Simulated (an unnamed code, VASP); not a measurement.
**LiCl (60-degree jump of the V_K centre in LiCl): VASP beside the unnamed code**

One calculation is typed for both programs; each brings its own data sets. How far apart do they land? The unnamed-code run is a path of several images between two structures; VASP solves one of them, and the two are compared there.

Calculated with the unnamed code; plane waves, with VASP 6.6.1 beside it; PBE0 form with 10 % exact exchange.

In doubt: the hybrid run may have settled on a false gap or state, so the values of those runs are not to be relied on.

**1. Starting point**

The cell holds 32 atoms: 16 Li and 16 Cl. Its edges and angles: a = 8.921 Å, b = 8.921 Å, c = 8.921 Å, α = 109.5°, β = 109.5°, γ = 109.5°. It derives from LiCl (LiCl (Fm-3m)). Nearest the centre at fractional (0.250, 0.375, 0.375): Cl18 at 1.82 Å, Cl27 at 1.82 Å, Li7 at 1.84 Å, Li6 at 1.84 Å, Li3 at 3.15 Å, Li1 at 3.15 Å, Li12 at 3.15 Å, Li10 at 3.15 Å. The cell carries charge +1.

**2. The unnamed code: path of images, PBE0 form with 10 % exact exchange**

The unnamed code runs on its default PAW (the set named soft_2) files.

A single point takes one fixed geometry, so differences don't come from the geometry; what else differs is listed under the comparison.

Contents of input.yaml:

```yaml
crystal:
  lattice:
    - [-5.15025702, 5.15025702, 5.15025702]
    - [5.15025702, -5.15025702, 5.15025702]
    - [5.15025702, 5.15025702, -5.15025702]
  atoms:
    - { symbol: Li, position: [0.000782045, 0.000314676, 0.000314676] }
    - { symbol: Li, position: [0.000374423, 0.250187212, 0.750187212] }
    - { symbol: Li, position: [0.000782045, 0.500467369, 0.500467369] }
    - { symbol: Li, position: [0.000374423, 0.750187212, 0.250187212] }
    - { symbol: Li, position: [0.25, 0.001249186, 0.748750814] }
    - { symbol: Li, position: [0.25, 0.248606856, 0.501393144] }
    - { symbol: Li, position: [0.25, 0.501393144, 0.248606856] }
    - { symbol: Li, position: [0.25, 0.748750814, 0.001249186] }
    - { symbol: Li, position: [0.499625577, -0.000187212, 0.499812788] }
    - { symbol: Li, position: [0.499217955, 0.249532631, 0.249532631] }
    - { symbol: Li, position: [0.499625577, 0.499812788, -0.000187212] }
    - { symbol: Li, position: [0.499217955, 0.749685324, 0.749685324] }
    - { symbol: Li, position: [0.750034321, -0.001206019, 0.25124034] }
    - { symbol: Li, position: [0.750034321, 0.25124034, -0.001206019] }
    - { symbol: Li, position: [0.749965679, 0.49875966, 0.751206019] }
    - { symbol: Li, position: [0.749965679, 0.751206019, 0.49875966] }
    - { symbol: Cl, position: [-9.1388e-05, -2.2819e-05, 0.499931432] }
    - { symbol: Cl, position: [-0.000143316, 0.249928342, 0.249928342] }
    - { symbol: Cl, position: [-9.1388e-05, 0.499931432, -2.2819e-05] }
    - { symbol: Cl, position: [-0.000292858, 0.749853571, 0.749853571] }
    - { symbol: Cl, position: [0.25, 0.000140733, 0.249839092] }
    - { symbol: Cl, position: [0.25, 0.249839092, 0.000140733] }
    - { symbol: Cl, position: [0.25, 0.500160908, 0.749859267] }
    - { symbol: Cl, position: [0.25, 0.749859267, 0.500160908] }
    - { symbol: Cl, position: [0.500292858, 0.000146429, 0.000146429] }
    - { symbol: Cl, position: [0.500091388, 0.250068568, 0.750022819] }
    - { symbol: Cl, position: [0.500143316, 0.500071658, 0.500071658] }
    - { symbol: Cl, position: [0.500091388, 0.750022819, 0.250068568] }
    - { symbol: Cl, position: [0.75, -0.000152612, 0.750152612] }
    - { symbol: Cl, position: [0.75, 0.250152612, 0.499847388] }
    - { symbol: Cl, position: [0.75, 0.499847388, 0.250152612] }
    - { symbol: Cl, position: [0.75, 0.750152612, -0.000152612] }
total_charge: 1
basis:
  ecutwfc: 420
  xc_grid: 2
hamiltonian:
  xc: { preset: pbe0, exx: 0.1 }
kpoints:
  mp_grid: { grid: [1, 1, 1] }
magnetization:
  spin_polarized: true
  initial_magnetization: 1
  spin_locking: { lock_magnetization: hard }
scf:
  occupations: { method: fermi_dirac, width: 0.01 }
  max_iter: 120
output:
  forces: true
neb:
  images: 1
  f_tol: 0.04
  climbing: true
  initial_path: idpp
  max_iterations: 45
  order_check: false
  final_atoms:
    - { symbol: Li, position: [0.000362653, 0.000729793, 0.000325481] }
    - { symbol: Li, position: [0.001298587, 0.249946565, 0.74875937] }
    - { symbol: Li, position: [-0.000139636, 0.499572163, 0.499823192] }
    - { symbol: Li, position: [-0.00115985, 0.749981313, 0.251252555] }
    - { symbol: Li, position: [0.250234765, 0.000320966, 0.750197593] }
    - { symbol: Li, position: [0.248652313, 0.249946565, 0.501405644] }
    - { symbol: Li, position: [0.249579424, 0.499163336, 0.249542252] }
    - { symbol: Li, position: [0.251289727, 0.749981313, -0.001197022] }
    - { symbol: Li, position: [0.500515704, 0.000729793, 0.500478533] }
    - { symbol: Li, position: [0.501442815, 0.249946565, 0.248615141] }
    - { symbol: Li, position: [0.499860364, 0.499572163, -0.000176808] }
    - { symbol: Li, position: [0.498805402, 0.749911817, 0.751217807] }
    - { symbol: Li, position: [0.750234765, 0.000320966, 0.250197593] }
    - { symbol: Li, position: [0.748796542, 0.249946565, 0.001261415] }
    - { symbol: Li, position: [0.749732476, 0.499163336, 0.749695304] }
    - { symbol: Li, position: [0.751254979, 0.749911817, 0.49876823] }
    - { symbol: Cl, position: [2.4561e-05, -0.000145163, 0.499941669] }
    - { symbol: Cl, position: [0.000188346, 0.249946565, 0.249849917] }
    - { symbol: Cl, position: [0.000194366, 0.500240168, 0.000157194] }
    - { symbol: Cl, position: [-0.000105499, 0.749946565, 0.750163456] }
    - { symbol: Cl, position: [0.249976159, -0.000196246, 0.249938987] }
    - { symbol: Cl, position: [0.249887089, 0.249946565, 0.000151174] }
    - { symbol: Cl, position: [0.250116288, 0.500038292, 0.750033396] }
    - { symbol: Cl, position: [0.250200628, 0.749946565, 0.499857329] }
    - { symbol: Cl, position: [0.499978841, -0.000145163, -1.2611e-05] }
    - { symbol: Cl, position: [0.50020804, 0.249946565, 0.749869611] }
    - { symbol: Cl, position: [0.50011897, 0.500089375, 0.500081798] }
    - { symbol: Cl, position: [0.499894501, 0.749946565, 0.250163456] }
    - { symbol: Cl, position: [0.749900763, -0.000347039, 0.749863591] }
    - { symbol: Cl, position: [0.749906783, 0.249946565, 0.500170868] }
    - { symbol: Cl, position: [0.750070568, 0.500038292, 0.250079116] }
    - { symbol: Cl, position: [0.750200628, 0.749946565, -0.000142671] }
```

Run with:

```console
> dft run input.yaml --threads 4 --pin off --max-ram 7536MiB --backend cpu --events-out ev --progress --plain --runs-dir out
```

Numbers of over 12 decimals in the logs are rounded to 6 here.

The log of the run:

```text
Warning: neb: disabling space-group detection — the band's intermediate images generally break the endpoint symmetry, so the full k-mesh is solved, and no spatial operation symmetrises the density, except that a semilocal band can use its path's symmetry ahead of convergence
Engine: dft, aarch64-unknown-linux-gnu
Pseudopotentials: kind: paw
Pseudopotential: Li, paw, valence charge 3, recommended cutoff 420 eV (normal), Li.paw
Pseudopotential: Cl, paw, valence charge 7, recommended cutoff 420 eV (normal), Cl.paw
Functional definition: unnamed
  parameter a_1 = 0.1
  exchange = (1 - a_1)*pbe_x + a_1*exact_x
  correlation = pbe_c
NEB image 0
Crystal: 32 atoms, lattice volume = 546.445 Å³
Basis set: ecut = 420 eV, 10761 PW (Γ), exchange–correlation on 120×120×120 points (8 copies of the dense FFT grid, shifted against one another)
Bands: 112, of which v1, the nominal top of the filled ones, is band 80 counted from 1 (79 counted from 0)
Symmetry: 1 space group operations
k-points: 1
Non-local potential: Li, projectors of the file, l = 0: 3, l = 1: 2, l = 2: 1
Non-local potential: Cl, projectors of the file, l = 0: 2, l = 1: 2, l = 2: 2
PAW form: soft (Blöchl's): semilocal exchange-correlation on the pseudo side does not see the compensation charge
PAW frozen core: Cl, regenerated for the run's functional, and the local potential with it (the file was generated under x = pbe(κ = 0.804, μ = 0.219515), c = pbe(β = 0.066725))
PAW one-centre angular grid: Li, 110 points (default); XC on 64 Gauss nodes
PAW one-centre angular grid: Cl, 110 points (default); XC on 64 Gauss nodes
Initial density: superposition of atomic densities (chi_scale 0.1, normalization cell, long waves kept (reshape's long-wave potential 0.01 eV rms))
Starting moments: Σ|m| = 1 μB on 32 of 32 sites
Initial wavefunctions: pseudopotential atomic-orbital guess
Functional: x = pbe(κ = 0.804, μ = 0.219515), c = pbe(β = 0.066725), warm-up for x = 0.9 pbe(κ = 0.804, μ = 0.219515) + 0.1 exact, c = pbe(β = 0.066725)
iter 1 solved again at ethr=2.11e-3 eV; its pass at ethr=1.00e-1 eV (dr2=3.35e0 eV) is discarded
SCF iter   1: F=—  HF=-20607.135152 eV  |F-HF|=—  |Δ(HF+E_count)|=         —  Δρ=1.74e-2 (↑1.27e-2 ↓1.74e-2)  dr2=3.40e0  dr2_m=3.57e-2  M=1.000 μB ∫|m|=1.001 μB  β_m=0.30  ethr=2.11e-3  ⟨swp⟩=10.5  Hψ=1407  notcnv=0
preconditioner: auto → none  [insulator: Δε(μ)=5.917 eV  Ē_g=12.751 eV  σ=0.010 eV  W_gap=0.52  n_scr=86 (ndim 8)  ℏωp=17.9 eV  f_vac=0.000  D(μ)=63.52/eV (n_scr^D=934)]
SCF iter   2: F=—  HF=-20606.777957 eV  |F-HF|=—  |Δ(HF+E_count)|=   3.57e-1  Δρ=1.19e-2 (↑8.74e-3 ↓1.19e-2)  dr2=1.56e0  dr2_m=1.71e-2  M=1.000 μB ∫|m|=1.005 μB  β_m=0.60  ethr=2.11e-3  ⟨swp⟩=4.5  Hψ=461  notcnv=0
SCF iter   3: F=—  HF=-20606.775266 eV  |F-HF|=—  |Δ(HF+E_count)|=   2.69e-3  Δρ=7.38e-3 (↑1.39e-3 ↓7.38e-3)  dr2=8.51e-1  dr2_m=5.36e-2  M=1.000 μB ∫|m|=1.051 μB  β_m=0.45  ethr=9.83e-4  ⟨swp⟩=11.0  Hψ=673  notcnv=0  defer=4
iter 4 solved again at ethr=2.32e-5 eV; its pass at ethr=5.35e-4 eV (dr2=3.68e-2 eV) is discarded
SCF iter   4: F=—  HF=-20606.660120 eV  |F-HF|=—  |Δ(HF+E_count)|=   1.15e-1  Δρ=1.19e-3 (↑7.59e-4 ↓1.19e-3)  dr2=3.76e-2  dr2_m=9.53e-4  M=1.000 μB ∫|m|=1.023 μB  β_m=0.50  ethr=2.32e-5  ⟨swp⟩=20.0  Hψ=1171  notcnv=2  defer=1
SCF iter   5: F=—  HF=-20606.656906 eV  |F-HF|=—  |Δ(HF+E_count)|=   3.21e-3  Δρ=7.01e-4 (↑2.95e-4 ↓7.01e-4)  dr2=6.14e-3  dr2_m=3.98e-4  M=1.000 μB ∫|m|=1.025 μB  β_m=0.44  ethr=2.32e-5  ⟨swp⟩=17.5  Hψ=723  notcnv=0  defer=5
SCF iter   6: F=—  HF=-20606.656612 eV  |F-HF|=—  |Δ(HF+E_count)|=   2.95e-4  Δρ=3.54e-4 (↑1.59e-4 ↓3.54e-4)  dr2=1.21e-3  dr2_m=1.13e-4  M=1.000 μB ∫|m|=1.025 μB  β_m=0.53  ethr=3.86e-6  ⟨swp⟩=19.5  Hψ=680  notcnv=1
SCF iter   7: F=—  HF=-20606.656877 eV  |F-HF|=—  |Δ(HF+E_count)|=   2.66e-4  Δρ=1.36e-4 (↑7.75e-5 ↓1.36e-4)  dr2=3.66e-4  dr2_m=2.14e-5  M=1.000 μB ∫|m|=1.026 μB  β_m=0.49  ethr=7.64e-7  ⟨swp⟩=13.0  Hψ=587  notcnv=1  defer=5
SCF iter   8: F=—  HF=-20606.656893 eV  |F-HF|=—  |Δ(HF+E_count)|=   1.60e-5  Δρ=5.04e-5 (↑3.86e-5 ↓5.04e-5)  dr2=4.55e-5  dr2_m=2.28e-6  M=1.000 μB ∫|m|=1.027 μB  β_m=0.49  ethr=2.30e-7  ⟨swp⟩=8.0  Hψ=507  notcnv=0  defer=4
SCF iter   9: F=—  HF=-20606.656883 eV  |F-HF|=—  |Δ(HF+E_count)|=   1.01e-5  Δρ=1.51e-5 (↑1.51e-5 ↓1.48e-5)  dr2=3.28e-6  dr2_m=6.36e-7  M=1.000 μB ∫|m|=1.027 μB  β_m=0.55  ethr=2.86e-8  ⟨swp⟩=12.5  Hψ=503  notcnv=1  defer=3
SCF iter  10: F=—  HF=-20606.656884 eV  |F-HF|=—  |Δ(HF+E_count)|=   7.99e-7  Δρ=1.23e-5 (↑5.51e-6 ↓1.23e-5)  dr2=1.86e-6  dr2_m=2.60e-7  M=1.000 μB ∫|m|=1.027 μB  β_m=0.47  ethr=2.06e-9  ⟨swp⟩=11.0  Hψ=498  notcnv=0  defer=4
SCF iter  11: F=—  HF=-20606.656884 eV  |F-HF|=—  |Δ(HF+E_count)|=   1.68e-7  Δρ=7.46e-6 (↑3.67e-6 ↓7.46e-6)  dr2=4.15e-7  dr2_m=1.19e-7  M=1.000 μB ∫|m|=1.027 μB  β_m=0.46  ethr=1.17e-9  ⟨swp⟩=3.5  Hψ=434  notcnv=0  defer=5
[...]
Free energy (F): -20613.350790 eV
Frozen-core exchange: fock
Harris-Foulkes:  -20613.350790 eV  (|F-HF|=7.28e-11)
Internal energy: -20613.350790 eV  (E = F + TS)
E sigma→0 (E₀):  -20613.350790 eV
Fermi energy:    1.267262 (↑ 4.609863, ↓ 1.266992) eV
--- Per-component energies (eV) ---
  E_band       = -1811.602101
  E_kinetic    = 2924.129025
  E_local      = -5230.535935  (includes V_loc(G=0)·N_el)
  E_nonlocal   = -78.166668
  E_hartree    = 1523.237926
  E_xc         = -1714.197005
  E_vxc        = -1977.113904  (∫ρ·V_xc dr)
  E_exx        = -196.698366  (= α·E_x^exact, valence–valence)
  E_paw        = -10868.821533  (= ΣΔE_a)
  E_vpaw       = -102.995292  (= ΣTr[D̂ρ^β])
  E_aug_tail   = 0.001549  (compensation charges beyond the density's cutoff)
  E_ewald      = -6971.622932
  E_core_change = -0.676852  (= ΣΔE_core)
  E_smearing   = -0.000000  (= −TS)
  E_closure    = 0.000000  (closes the sum)
  E_deformation_potential = 11.241521  (in the stress; not in F)
  Σ components = -20613.350790   (vs F -20613.350790, Δ=3.64e-12)
--- Forces (eV/Å), atoms counted from 1 ---
  atom   1  Li    -0.00238558    -0.00185497    -0.00770693
  atom   2  Li     0.00721952    -0.00349703    -0.00575335
  atom   3  Li     0.00089268    -0.00673497    -0.00096637
  atom   4  Li    -0.00818597    -0.00314082    -0.00123256
  atom   5  Li    -0.00351558     0.00377333    -0.00841477
  atom   6  Li    -0.00601380    -0.00878432     0.01078878
  atom   7  Li     0.00478983     0.00418336    -0.00215088
  atom   8  Li     0.00462573    -0.00406545    -0.00305389
  atom   9  Li    -0.00661987     0.00093160    -0.00079613
  atom  10  Li     0.00773959     0.00479352     0.00082971
  atom  11  Li     0.00484232     0.00559922     0.00612796
  atom  12  Li    -0.00814929     0.00382621     0.00618001
  atom  13  Li    -0.00287274    -0.00414252     0.00175520
  atom  14  Li     0.00921485     0.01025321     0.00928635
  atom  15  Li     0.00399044    -0.00396432     0.00887567
  atom  16  Li     0.00077151     0.00399264    -0.00973552
  atom  17  Cl     0.00282317     0.00296599     0.00248173
  atom  18  Cl    -0.00033179     0.00366866     0.00016537
  atom  19  Cl    -0.00577915     0.00144733    -0.00166841
  atom  20  Cl    -0.00200550     0.00278931     0.00558963
  atom  21  Cl     0.00270058     0.00202699     0.00175683
  atom  22  Cl    -0.00480579    -0.00259475     0.00338716
  atom  23  Cl    -0.00202463     0.00372936    -0.00373246
  atom  24  Cl     0.00447811    -0.00130552     0.00054768
  atom  25  Cl     0.00097534    -0.00548697    -0.00215039
  atom  26  Cl     0.00129599    -0.00154204    -0.00561063
  atom  27  Cl    -0.00157835    -0.00133291    -0.00605642
  atom  28  Cl    -0.00120810    -0.00316289     0.00136824
  atom  29  Cl     0.00209778    -0.00377671     0.00402125
  atom  30  Cl    -0.00234391     0.00308036    -0.00140793
  atom  31  Cl    -0.00387832    -0.00283118    -0.00018832
  atom  32  Cl     0.00324133     0.00115563    -0.00253625
  max |Σ_I F_I| component: 6.58e-7 eV/Å
--- Band table (eV) ---
  k-point 0 ↑: bands = [... 76 lower, 0.7293, 0.9106, 1.0122, 1.0134, 8.2000, 9.7664, 9.7701, 9.7706, ... 17 higher]
  k-point 0 ↓: bands = [... 76 lower, 0.8060, 1.0416, 1.0419, 1.4853, 8.2113, 9.7849, 9.7853, 9.7881, ... 17 higher]
  guard bands above this table: 11 of the run's 112 bands. The solve was not asked for them (output.publish_guard_bands: true or output.eigenvalues: true publishes all)
this run last wrote the band of iteration 1 to <dir>
--- NEB band (3 images, 1 band iterations, 165 SCF iterations) ---
  forward barrier  = -0.000244 eV
  backward barrier = -0.000246 eV
  lagrangian_above_aufbau_ev (what the smearing adds, to first order; not taken off the barriers): saddle image -0.000000 eV, end points -0.000000 and -0.000000 eV
  climbing image's point = of an order that was not read
  energies are F+E_penalty+E_count in eV, relative to image 0
  image     s (Å)  Δ vs image 0  max|band force component| (eV/Å)     M (μB)  M_abs (μB)
      0    0.0000      0.000000                                 —    +1.0000      1.1172
  *   1    0.0412     -0.000244                          1.079e-2    +1.0000      1.1048
      2    0.0823      0.000002                                 —    +1.0000      1.1172
  climbing-image geometry (image 1):
  cell:  # Å, volume = 546.4453 Å³
    - [-5.15025702, 5.15025702, 5.15025702]
    - [5.15025702, -5.15025702, 5.15025702]
    - [5.15025702, 5.15025702, -5.15025702]
  atoms:
    - { symbol: Li, position: [0.000608871, 0.000585804, 0.000370225] }
    - { symbol: Li, position: [0.000873027, 0.250130, 0.749523] }
    - { symbol: Li, position: [0.000357726, 0.500083, 0.500195] }
    - { symbol: Li, position: [-0.000356192, 0.750148, 0.250770] }
    - { symbol: Li, position: [0.250154, 0.000848645, 0.749524] }
    - { symbol: Li, position: [0.249363, 0.249340, 0.501450] }
    - { symbol: Li, position: [0.249826, 0.500342, 0.249125] }
    - { symbol: Li, position: [0.250681, 0.749430, 7.622846717850185e-5] }
    - { symbol: Li, position: [0.500107, 0.00033486, 0.500196] }
    - { symbol: Li, position: [0.500367, 0.249803, 0.249124] }
    - { symbol: Li, position: [0.499779, 0.499756, -0.000131864] }
    - { symbol: Li, position: [0.499048, 0.749862, 0.750502] }
    - { symbol: Li, position: [0.750171, -0.000378957, 0.250769] }
    - { symbol: Li, position: [0.748283, 0.248623, -0.00152684] }
    - { symbol: Li, position: [0.749886, 0.499025, 0.750501] }
    - { symbol: Li, position: [0.750647, 0.750622, 0.498814] }
    - { symbol: Cl, position: [3.10818532806012e-6, -2.042198550994412e-5, 0.499987] }
    - { symbol: Cl, position: [5.903668532803333e-5, 0.250001, 0.249939] }
    - { symbol: Cl, position: [8.801068532796053e-5, 0.500149, 0.000117334] }
    - { symbol: Cl, position: [-0.000162657, 0.749964, 0.750059] }
    - { symbol: Cl, position: [0.250025, 3.5812514490013013e-5, 0.249939] }
    - { symbol: Cl, position: [0.249980, 0.249956, 0.0001961] }
    - { symbol: Cl, position: [0.250095, 0.500163, 0.749996] }
    - { symbol: Cl, position: [0.250137, 0.749966, 0.500059] }
    - { symbol: Cl, position: [0.500172, 6.420201448986695e-5, 0.000117055] }
    - { symbol: Cl, position: [0.500186, 0.250071, 0.749996] }
    - { symbol: Cl, position: [0.500168, 0.500144, 0.500127] }
    - { symbol: Cl, position: [0.500029, 0.750048, 0.250166] }
    - { symbol: Cl, position: [0.749987, -0.000186256, 0.750058] }
    - { symbol: Cl, position: [0.749990, 0.250113, 0.500059] }
    - { symbol: Cl, position: [0.750072, 0.500006, 0.250166] }
    - { symbol: Cl, position: [0.750137, 0.750113, -9.749503282140028e-5] }
```

The job ended after 3.9 min (4 threads of Arm Neoverse V1, shared host; peak memory 1.1 GiB).

(Continued in part 2 of 3.)

[Lines on the potential files, build, host, timing and source positions are cut from VASP's logs without a mark.]

[Logs are printed without paths, hosts, clocks, repeated set-up lines and the standing remarks that a program may print on its own settings, such as how far it seeks lower states.]

[Hosts, paths, dates, database ids (printed as entryN), source tags and the programs' standing remarks are cut or masked in the printed files.]

[VASP runs that did not converge can be left out without a line of their own.]
